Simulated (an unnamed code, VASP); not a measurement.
# HCl: VASP beside the unnamed code

One calculation is typed for both programs; each brings its own data sets and cutoff. How far apart do they land? The cell is taken from a series of VASP runs on this material, whose earlier steps may have relaxed, scaled or displaced it; both programs get it as it stands.

Method: plane waves, with VASP 6.6.1 beside it; band structure at PBEsol, spin-orbit coupling and single point at PBEsol, spin-orbit coupling, in the unnamed code.

### 1. Starting point

The structure is orthorhombic, space group Imm2 (No. 44). The conventional cell has a = 4.251 Å, b = 5.748 Å, c = 4.344 Å, α = 90.00°, β = 90.00°, γ = 90.00°. H has 1 Cl at 1.29 Å nearest. Nearest to Cl lie 1 H at 1.29 Å. Farther neighbours and most contacts between anions are not listed.

### 2. The unnamed code: band structure, PBEsol, spin-orbit coupling

The unnamed code runs on its fully relativistic PAW (standard-fr) files.

The same path points are solved in both programs, so levels can be compared one by one.

input.yaml reads:

```yaml
crystal:
  lattice:
    - [-2.125369, 2.874181, 2.171904]
    - [2.125369, -2.874181, 2.171904]
    - [2.125369, 2.874181, -2.171904]
  atoms:
    - { symbol: H, position: [0.685437448, 0.685437448, 0.0] }
    - { symbol: Cl, position: [0.982562552, 0.982562552, 0.0] }
hamiltonian:
  xc: pbesol
  pseudopotentials: { kind: paw_fr }
magnetization:
  noncollinear: true
  spin_orbit: true
kpoints:
  mp_grid: { grid: [10, 10, 10] }
  band_path:
    path:
      - [0.0, 0.0, 0.0]
      - [0.18046, -0.18046, -0.18046]
      - [0.36092, -0.36092, -0.36092]
      - [0.35096, -0.42245, -0.35096]
      - [0.30091, -0.4725, -0.30091]
      - [0.22357, -0.49516, -0.22357]
      - [0.09315, -0.49798, -0.09315]
      - [-0.01667, -0.48333, -0.01667]
      - [-0.15, -0.35, -0.15]
      - [-0.25, -0.25, -0.25]
      - [-0.13333, -0.13333, -0.36667]
      - [-0.01667, -0.01667, -0.48333]
      - [-0.1289, 0.1289, -0.53777]
      - [-0.30936, 0.30936, -0.59064]
      - [-0.40936, 0.40936, -0.59064]
      - [-0.46979, 0.46979, -0.53021]
      - [-0.43333, 0.43333, -0.43333]
      - [-0.2, 0.2, -0.2]
      - [0.0, 0.0, 0.0]
      - [-0.18329, -0.18329, 0.18329]
      - [-0.36657, -0.36657, 0.36657]
      - [-0.4285, -0.26184, 0.26184]
      - [-0.4857, -0.05237, 0.05237]
      - [-0.43333, -0.06667, -0.06667]
      - [-0.31667, -0.18333, -0.18333]
      - [-0.29457, -0.49095, 0.29457]
      - [-0.34744, -0.43807, 0.34744]
      - [-0.60724, 0.39276, -0.39276]
      - [-0.5572, 0.4428, -0.4428]
      - [-0.5, 0.5, -0.5]
    npoints: 1
scf:
  occupations: { method: gaussian, width: 0.02 }
  n_extra_bands: 14
output:
  forces: true
  stress: true
  eigenvalues: true
```

Launch:

```
dft run input.yaml --threads 2 --pin off --max-ram 4608MiB --backend cpu --events-out ev --progress --plain --runs-dir out
```

Numbers of over 12 decimals in the logs are rounded to 6 here.

Log:

```text
scf.n_extra_bands = 14 over 8 filled bands (N_el = 8.0): the run solves 22 bands
Engine: dft, aarch64-unknown-linux-gnu
Pseudopotentials: kind: paw_fr
Pseudopotential: H, paw_fr, valence charge 1, recommended cutoff 420 eV (normal), H.paw#standard-fr
Pseudopotential: Cl, paw_fr, valence charge 7, recommended cutoff 420 eV (normal), Cl.paw#standard-fr
Functional definition: PBEsol
  exchange = pbesol_x
  correlation = pbesol_c
non-collinear run that drives no moment, with spin-orbit: no starting moment large enough to seed its density (crystal.atoms[].spin), no starting occupations that ask for one, no magnetisation constraint and no magnetic field, so the semilocal B_xc is pinned to zero
Crystal: 2 atoms, lattice volume = 53.070 Å³
Basis set: ecut = 420 eV, 1013 PW (Γ), exchange–correlation on 60×60×60 points (8 copies of the dense FFT grid, shifted against one another)
Bands: 22, of which v1, the nominal top of the filled ones, is band 8 counted from 1 (7 counted from 0)
Symmetry: 4 space group operations + 4 with time reversal
Magnetic group: BNS 44.230 (UNI 328), of the structure as read, at distance tolerance 3.8e-5 Å
k-points: 171 of 1000 (time reversal used)
Projection manifold: j_resolved (fully-relativistic pseudo-atomic orbitals)
Non-local potential: H, projectors of the file, l = 0: 2, l = 1: 2
Non-local potential: Cl, projectors of the file, l = 0: 2, l = 1: 4, l = 2: 4
PAW form: soft (Blöchl's): semilocal exchange-correlation on the pseudo side does not see the compensation charge
PAW frozen core: Cl, regenerated for the run's functional, and the local potential with it (the file was generated under x = pbe(κ = 0.804, μ = 0.219515), c = pbe(β = 0.066725))
PAW one-centre angular grid: H, 110 points (default); XC on 64 Gauss nodes
PAW one-centre angular grid: Cl, 110 points (default); XC on 64 Gauss nodes
Initial density: superposition of atomic densities (chi_scale 0.1, normalization cell, long waves kept (reshape's long-wave potential 0.03 eV rms))
Initial wavefunctions: pseudopotential atomic-orbital guess
Functional: x = pbesol(κ = 0.804, μ = 0.123457), c = pbesol(β = 0.046)
SCF iter   1: F=—  HF=-1077.471032 eV  |F-HF|=—  |Δ(HF+E_count)|=         —  Δρ=3.66e-2  dr2=5.61e-1  dr2_m=0.00e0 (ungated)  ethr=3.10e-3  |M|=0.00e0 ∫|m|=0.00e0 μB  |m|>n=0.0e0 m-floor=0.0e0 τ_xc=0.0e0  β_m=0.30  ⟨swp⟩=6.7  Hψ=21423  notcnv=0  defer=327
preconditioner: auto → none  [insulator: Δε(μ)=5.387 eV  Ē_g=16.880 eV  σ=0.020 eV  W_gap=1.00  n_scr=8 (ndim 8)  ℏωp=14.4 eV  f_vac=0.090  D(μ)=0.00/eV (n_scr^D=0)  ε∞_Penn≈1.7]
SCF iter   2: F=—  HF=-1077.351239 eV  |F-HF|=—  |Δ(HF+E_count)|=   1.20e-1  Δρ=2.31e-2  dr2=1.76e-1  dr2_m=0.00e0 (ungated)  ethr=3.10e-3  |M|=0.00e0 ∫|m|=0.00e0 μB  |m|>n=0.0e0 m-floor=0.0e0 τ_xc=0.0e0  β_m=0.48  ⟨swp⟩=2.0  Hψ=5984  notcnv=0  defer=1187
SCF iter   3: F=—  HF=-1077.315206 eV  |F-HF|=—  |Δ(HF+E_count)|=   3.60e-2  Δρ=4.70e-3  dr2=6.85e-3  dr2_m=0.00e0 (ungated)  ethr=2.20e-3  |M|=0.00e0 ∫|m|=0.00e0 μB  |m|>n=0.0e0 m-floor=0.0e0 τ_xc=0.0e0  β_m=0.58  ⟨swp⟩=3.0  Hψ=4498  notcnv=0  defer=1330
SCF iter   4: F=—  HF=-1077.315380 eV  |F-HF|=—  |Δ(HF+E_count)|=   1.74e-4  Δρ=9.90e-4  dr2=4.64e-4  dr2_m=0.00e0 (ungated)  ethr=8.56e-5  |M|=0.00e0 ∫|m|=0.00e0 μB  |m|>n=0.0e0 m-floor=0.0e0 τ_xc=0.0e0  β_m=0.53  ⟨swp⟩=2.9  Hψ=4744  notcnv=0  defer=1342
SCF iter   5: F=—  HF=-1077.315298 eV  |F-HF|=—  |Δ(HF+E_count)|=   8.18e-5  Δρ=2.63e-4  dr2=2.44e-5  dr2_m=0.00e0 (ungated)  ethr=5.80e-6  |M|=0.00e0 ∫|m|=0.00e0 μB  |m|>n=0.0e0 m-floor=0.0e0 τ_xc=0.0e0  β_m=0.67  ⟨swp⟩=2.3  Hψ=3533  notcnv=0  defer=1342
SCF iter   6: F=—  HF=-1077.315309 eV  |F-HF|=—  |Δ(HF+E_count)|=   1.07e-5  Δρ=4.53e-5  dr2=1.05e-6  dr2_m=0.00e0 (ungated)  ethr=3.05e-7  |M|=0.00e0 ∫|m|=0.00e0 μB  |m|>n=0.0e0 m-floor=0.0e0 τ_xc=0.0e0  β_m=0.71  ⟨swp⟩=2.1  Hψ=5158  notcnv=0  defer=1342
SCF iter   7: F=-1077.315309 eV  HF=-1077.315309 eV  |F-HF|=5.56e-9  |Δ(HF+E_count)|=   2.00e-7  Δρ=5.01e-6  dr2=5.49e-9  dr2_m=0.00e0 (ungated)  ethr=1.25e-9  |M|=0.00e0 ∫|m|=0.00e0 μB  |m|>n=0.0e0 m-floor=0.0e0 τ_xc=0.0e0  ⟨swp⟩=10.2  Hψ=22362  notcnv=0
SCF 1 converged in 7 iterations: F = -1077.315309 eV  dr2 = 5.49e-9
  greatest PAW one-centre occupation: 0.905 electrons in one spin orbital (limit 2), on the Cl atom at site 1 (counted from 0), in its partial waves of l = 0
NSCF: frozen V_eff on 30 k-points
SCF converged after 7 iterations
Magnetization: |M| = 0.0000 μB,  M = (+0.0000, +0.0000, +0.0000) μB
Absolute magnetization: 0.0000 μB (∫|m|)
  site 0: m = (+0.0000, +0.0000, +0.0000) μB, |m| = 0.0000 μB  (R = 0.53 Å)
  site 1: m = (+0.0000, +0.0000, +0.0000) μB, |m| = 0.0000 μB  (R = 0.53 Å)
Free energy (F): -1077.315309 eV
Harris-Foulkes:  -1077.315309 eV  (|F-HF|=5.56e-9)
Internal energy: -1077.315309 eV  (E = F + TS)
E sigma→0 (E₀):  -1077.315309 eV
Fermi energy:    -0.696465 eV
--- Per-component energies (eV) ---
  E_band       = -63.111464
  E_kinetic    = 172.501191
  E_local      = -373.237670  (includes V_loc(G=0)·N_el)
  E_nonlocal   = 30.667367
  E_hartree    = 117.869807
  E_xc         = -113.331626
  E_vxc        = -130.815248  (∫ρ·V_xc dr)
  E_paw        = -642.350083  (= ΣΔE_a)
  E_vpaw       = 2.034051  (= ΣTr[D̂ρ^β])
  E_aug_tail   = -0.001031  (compensation charges beyond the density's cutoff)
  E_ewald      = -269.511839
  E_core_change = 0.078575  (= ΣΔE_core)
  E_smearing   = -0.000000  (= −TS)
  E_closure    = -0.000000  (closes the sum)
  Σ components = -1077.315309   (vs F -1077.315309, Δ=0.00e0)
--- Forces (eV/Å), atoms counted from 1 ---
  atom   1  H     -0.00000000     0.00000000    -0.07611567
  atom   2  Cl    -0.00000000     0.00000000     0.07614932
  max |Σ_I F_I| component: 3.37e-5 eV/Å
--- Stress (GPa, compression-positive) ---
       -0.081909       0.000000       0.000000
        0.000000      -0.359836       0.000000
        0.000000       0.000000       0.500631
  P = ⅓ Tr σ = 0.0196 GPa (0.196 kbar)
--- Band table (eV; the first three rows and the last of 171) ---
  k-point 0: bands = [... 4 lower, -3.2981, -3.2981, -3.2108, -3.2108, 1.8179, 1.8179, 5.4466, 5.4466, ... 10 higher]
  k-point 1: bands = [... 4 lower, -3.3923, -3.3905, -3.2502, -3.2497, 1.9497, 1.9579, 5.4747, 5.4831, ... 10 higher]
  k-point 2: bands = [... 4 lower, -3.6777, -3.6756, -3.2831, -3.2819, 2.2316, 2.2451, 5.6327, 5.6477, ... 10 higher]
  k-point 170: bands = [... 4 lower, -4.2188, -4.2188, -3.6421, -3.6421, 2.2671, 2.2671, 6.0368, 6.0368, ... 10 higher]
```

Elapsed: 38 s, on 2 threads of Arm Neoverse N1, shared host; peak memory 0.64 GiB.

In the SCF lines HF is the Harris–Foulkes energy and dr2 the Hartree energy of the density residual, in eV; the loop may stop once dr2 is under the threshold and the program's other checks hold. Hψ counts applications of the Hamiltonian.

### 3. VASP: band structure, PBEsol, spin-orbit coupling

The same cell, functional, mesh and smearing now go to VASP, with its own data sets and cutoff.

Lines of VASP's logs that name or quote its potential files are left out.

INCAR reads:

```
SYSTEM = HCl
PREC = Accurate
ENCUT = 400
EDIFF = 1E-06
NELM = 100
ISMEAR = 0
SIGMA = 0.02
LREAL = .FALSE.
ALGO = Normal
GGA = PS
LNONCOLLINEAR = .TRUE.
MAGMOM = 0 0 0 0 0 0
NBANDS = 20
GGA_COMPAT = .FALSE.
LASPH = .TRUE.
LSORBIT = .TRUE.
LORBIT = 11
LWAVE = .FALSE.
LCHARG = .FALSE.
KPAR = 4
ISIF = 2
```

POSCAR reads:

```
HCl
1.0
   -2.1253690000      2.8741810000      2.1719040000
    2.1253690000     -2.8741810000      2.1719040000
    2.1253690000      2.8741810000     -2.1719040000
H Cl
1 1
Direct
    0.6854374480      0.6854374480      0.0000000000
    0.9825625520      0.9825625520      0.0000000000
```

KPOINTS reads:

```
Automatic mesh
0
Gamma
10 10 10
0 0 0
```

KPOINTS_OPT reads:

```
Line mode
16
Line-mode
Reciprocal
  0.00000000   0.00000000   0.00000000 GAMMA
  0.38670376  -0.38670376  -0.38670376 X

  0.38670376  -0.38670376  -0.38670376 X
  0.27945932  -0.49394820  -0.27945932 L

  0.27945932  -0.49394820  -0.27945932 L
  0.00000000  -0.50000000   0.00000000 T

  0.00000000  -0.50000000   0.00000000 T
 -0.25000000  -0.25000000  -0.25000000 W

 -0.25000000  -0.25000000  -0.25000000 W
  0.00000000   0.00000000  -0.50000000 R

  0.00000000   0.00000000  -0.50000000 R
 -0.38670376   0.38670376  -0.61329624 X1

 -0.38670376   0.38670376  -0.61329624 X1
 -0.50000000   0.50000000  -0.50000000 Z

 -0.50000000   0.50000000  -0.50000000 Z
  0.00000000   0.00000000   0.00000000 GAMMA

  0.00000000   0.00000000   0.00000000 GAMMA
 -0.39275556  -0.39275556   0.39275556 Y

 -0.39275556  -0.39275556   0.39275556 Y
 -0.50000000   0.00000000   0.00000000 S

 -0.50000000   0.00000000   0.00000000 S
 -0.25000000  -0.25000000  -0.25000000 W

 -0.27945932  -0.50605180   0.27945932 L1
 -0.39275556  -0.39275556   0.39275556 Y

 -0.60724444   0.39275556  -0.39275556 Y1
 -0.50000000   0.50000000  -0.50000000 Z
```

PAW data sets: H and Cl (PBE family, release 64).

Launch:

```
mpirun -np 4 vasp_ncl
```

Log:

```text
[banner, memory and clock lines left out]
running    4 mpi-ranks, on    1 nodes
 distrk:  each k-point on    1 cores,    4 groups
 distr:  one band on    1 cores,    1 groups

 POSCAR found type information on POSCAR H Cl
 POSCAR found :  2 types and       2 ions
|                                                                             |
|               ----> ADVICE to this user running VASP <----                  |
|                                                                             |
|     You enforced a specific xc type in the INCAR file but a different       |
|     [... a line on the potential file left out ...]
|     I HOPE YOU KNOW WHAT YOU ARE DOING!                                     |
|                                                                             |

 LDA part: xc-table for (Slater+PW92), standard interpolation
 POSCAR, INCAR and KPOINTS ok, starting setup
 FFT: planning ... GRIDC
 FFT: planning ... GRID_SOFT
 FFT: planning ... GRID
 WAVECAR not read
 entering main loop
       N       E                     dE             d eps       ncg     rms          rms(c)
DAV:   1     0.335420574735E+02    0.33542E+02   -0.24496E+03 12200   0.505E+02
DAV:   2    -0.312045432072E+01   -0.36663E+02   -0.34155E+02 16488   0.120E+02
DAV:   3    -0.629331732687E+01   -0.31729E+01   -0.31517E+01 15004   0.363E+01
DAV:   4    -0.632758572091E+01   -0.34268E-01   -0.34255E-01 15072   0.444E+00
DAV:   5    -0.632813761139E+01   -0.55189E-03   -0.55187E-03 15336   0.582E-01    0.738E+00
DAV:   6    -0.619122705426E+01    0.13691E+00   -0.11960E-01 14076   0.224E+00    0.414E+00
DAV:   7    -0.616545346383E+01    0.25774E-01   -0.82725E-02 14280   0.187E+00    0.122E+00
DAV:   8    -0.616653709313E+01   -0.10836E-02   -0.61020E-03 13772   0.563E-01    0.538E-01
DAV:   9    -0.616702948086E+01   -0.49239E-03   -0.83545E-04 14236   0.210E-01    0.174E-01
DAV:  10    -0.616710727774E+01   -0.77797E-04   -0.10812E-04 14184   0.824E-02    0.997E-02
DAV:  11    -0.616727253317E+01   -0.16526E-03   -0.98747E-05 13504   0.751E-02    0.189E-02
DAV:  12    -0.616728076052E+01   -0.82274E-05   -0.56143E-06 15040   0.189E-02    0.222E-02
DAV:  13    -0.616728219336E+01   -0.14328E-05   -0.82887E-07 13452   0.679E-03    0.106E-02
DAV:  14    -0.616728272906E+01   -0.53570E-06   -0.35534E-07 11588   0.426E-03
   1 F= -.61672827E+01 E0= -.61672827E+01  d E =-.332052E-18  mag=    -0.0000     0.0000     0.0000
 Start KPOINTS_OPT (optional k-point list driver)
k-point batch [1-208\208]
       N       E                     dE             ncg
DAV:   1    -0.627864387287E+04   -0.48597E+05     8320
DAV:   2    -0.133946554011E+05   -0.71160E+04    11204
DAV:   3    -0.139871710961E+05   -0.59252E+03    10220
DAV:   4    -0.139934045766E+05   -0.62335E+01    10592
DAV:   5    -0.139935089386E+05   -0.10436E+00    10536
DAV:   6    -0.139935113224E+05   -0.23838E-02    10800
DAV:   7    -0.139935113829E+05   -0.60479E-04    10544
DAV:   8    -0.139935113843E+05   -0.13659E-05     7024
DAV:   9    -0.139935113845E+05   -0.21068E-06     6476
```

OUTCAR, selected parts (step 3):

```text
ion  position               nearest neighbor table
   1  0.685  0.685  0.000-   2 1.29
   2  0.983  0.983  0.000-   1 1.29

  LATTYP: Found a body centered orthorhombic cell.
 ALAT       =     4.2507380000
 B/A-ratio  =     1.0218950215
 C/A-ratio  =     1.3523209382

 Subroutine GETGRP returns: Found  4 space group operations
 (whereof  4 operations were pure point group operations)

The static configuration has the point symmetry C_2v.

 Found    305 irreducible k-points:

   k-points           NKPTS =    305   k-points in BZ     NKDIM =    305   number of bands    NBANDS=     20

   dimension x,y,z NGX =    28 NGY =   28 NGZ =   28
   dimension x,y,z NGXF=    56 NGYF=   56 NGZF=   56

   ENCUT  =  400.0 eV  29.40 Ry    5.42 a.u.   6.82  6.82  6.82*2*pi/ulx,y,z

   NELECT =       8.0000    total number of electrons

 k-points in reciprocal lattice and weights: Automatic mesh
   0.00000000  0.00000000  0.00000000       0.001
   0.10000000  0.00000000 -0.00000000       0.002
  -0.10000000 -0.00000000  0.00000000       0.002
   0.20000000  0.00000000 -0.00000000       0.002
  -0.20000000 -0.00000000  0.00000000       0.002
   0.30000000  0.00000000 -0.00000000       0.002
  -0.30000000 -0.00000000  0.00000000       0.002
   0.40000000  0.00000000 -0.00000000       0.002
  -0.40000000 -0.00000000  0.00000000       0.002
[...]
0.40000000  0.40000000 -0.40000000       0.001
   0.50000000  0.50000000  0.50000000       0.001

 average (electrostatic) potential at core
       1 -40.2913       2 -97.4247

 E-fermi :  -3.7153

 k-point     1 :       0.0000    0.0000    0.0000
  band No.  band energies     occupation
    ...
      4      -7.5737      1.00000
      5      -3.9135      1.00000
      6      -3.9135      1.00000
      7      -3.8270      1.00000
      8      -3.8270      1.00000
      9       1.2298      0.00000
     10       1.2298      0.00000
     11       4.9123      0.00000
     12       4.9123      0.00000
     13       7.9854      0.00000
    ...

 k-point     2 :       0.1000    0.0000   -0.0000
  band No.  band energies     occupation
    ...
      4      -7.6466      1.00000
      5      -3.9521      1.00000
      6      -3.9503      1.00000
      7      -3.8543      1.00000
      8      -3.8540      1.00000
      9       1.4738      0.00000
     10       1.4791      0.00000
     11       4.9452      0.00000
     12       4.9486      0.00000
     13       7.8041      0.00000
    ...

 k-point     3 :      -0.1000   -0.0000    0.0000
  band No.  band energies     occupation
    ...
      4      -7.6466      1.00000
      5      -3.9521      1.00000
      6      -3.9503      1.00000
      7      -3.8543      1.00000
      8      -3.8540      1.00000
      9       1.4738      0.00000
     10       1.4791      0.00000
     11       4.9452      0.00000
     12       4.9486      0.00000
     13       7.8041      0.00000
    ...

  Total       -0.0892715     -0.1798499      0.0054786      0.0000000      0.0000000      0.0000000
  in kB       -2.6950963     -5.4296482      0.1653998      0.0000000      0.0000000      0.0000000
  external PRESSURE =      -2.6531149 kB  Pullay stress =       0.0000000 kB

  energy-cutoff  :      400.00
  volume of cell :       53.07
      direct lattice vectors                 reciprocal lattice vectors
    -2.125369000  2.874181000  2.171904000     0.000000000  0.173962600  0.230212753
     2.125369000 -2.874181000  2.171904000     0.235253267  0.000000000  0.230212753
     2.125369000  2.874181000 -2.171904000     0.235253267  0.173962600  0.000000000

 POSITION                                       TOTAL-FORCE (eV/Angst)
 -----------------------------------------------------------------------------------
      0.00000      0.00000      2.97741        -0.000000      0.000000     -0.005501
      0.00000      0.00000      4.26806         0.000000     -0.000000      0.005501
 -----------------------------------------------------------------------------------
    total drift:                               -0.000002     -0.000002     -0.000365

  FREE ENERGIE OF THE ION-ELECTRON SYSTEM (eV)
  ---------------------------------------------------
  free  energy   TOTEN  =        -6.1672827291 eV

  energy  without entropy=       -6.1672827291  energy(sigma->0) =       -6.16728273

 Spin-Orbit-Coupling matrix elements
 Ion:    1  E_soc:      0.0000001
 Ion:    2  E_soc:     -0.0029380

 total charge
# of ion       s       p       d       tot
------------------------------------------
    1        0.531   0.049   0.000   0.580
    2        1.587   3.541   0.000   5.128
--------------------------------------------------
tot          2.117   3.590   0.000   5.708

 magnetization (x)
# of ion       s       p       d       tot
------------------------------------------
    1        0.000   0.000   0.000   0.000
    2        0.000   0.000   0.000   0.000
--------------------------------------------------
tot          0.000   0.000   0.000   0.000

 magnetization (y)
# of ion       s       p       d       tot
------------------------------------------
    1       -0.000   0.000   0.000  -0.000
    2       -0.000   0.000   0.000  -0.000
--------------------------------------------------
tot         -0.000   0.000   0.000  -0.000

 magnetization (z)
# of ion       s       p       d       tot
------------------------------------------
    1        0.000   0.000   0.000   0.000
    2        0.000   0.000   0.000   0.000
--------------------------------------------------
tot          0.000   0.000   0.000   0.000

[... 3 further parts left out ...]
```

The PAW data sets were made with PBE, which is usual practice but a small mismatch for other functionals.

(Part 1 of 2 ends here.)

[Lines on the potential files, build, host, timing and source positions are cut from VASP's logs without a mark.]

[Logs are printed without paths, hosts, clocks, repeated set-up lines and the standing remarks that a program may print on its own settings, such as how far it seeks lower states.]

[Hosts, paths, dates, database ids (printed as entryN), source tags and the programs' standing remarks are cut or masked in the printed files.]
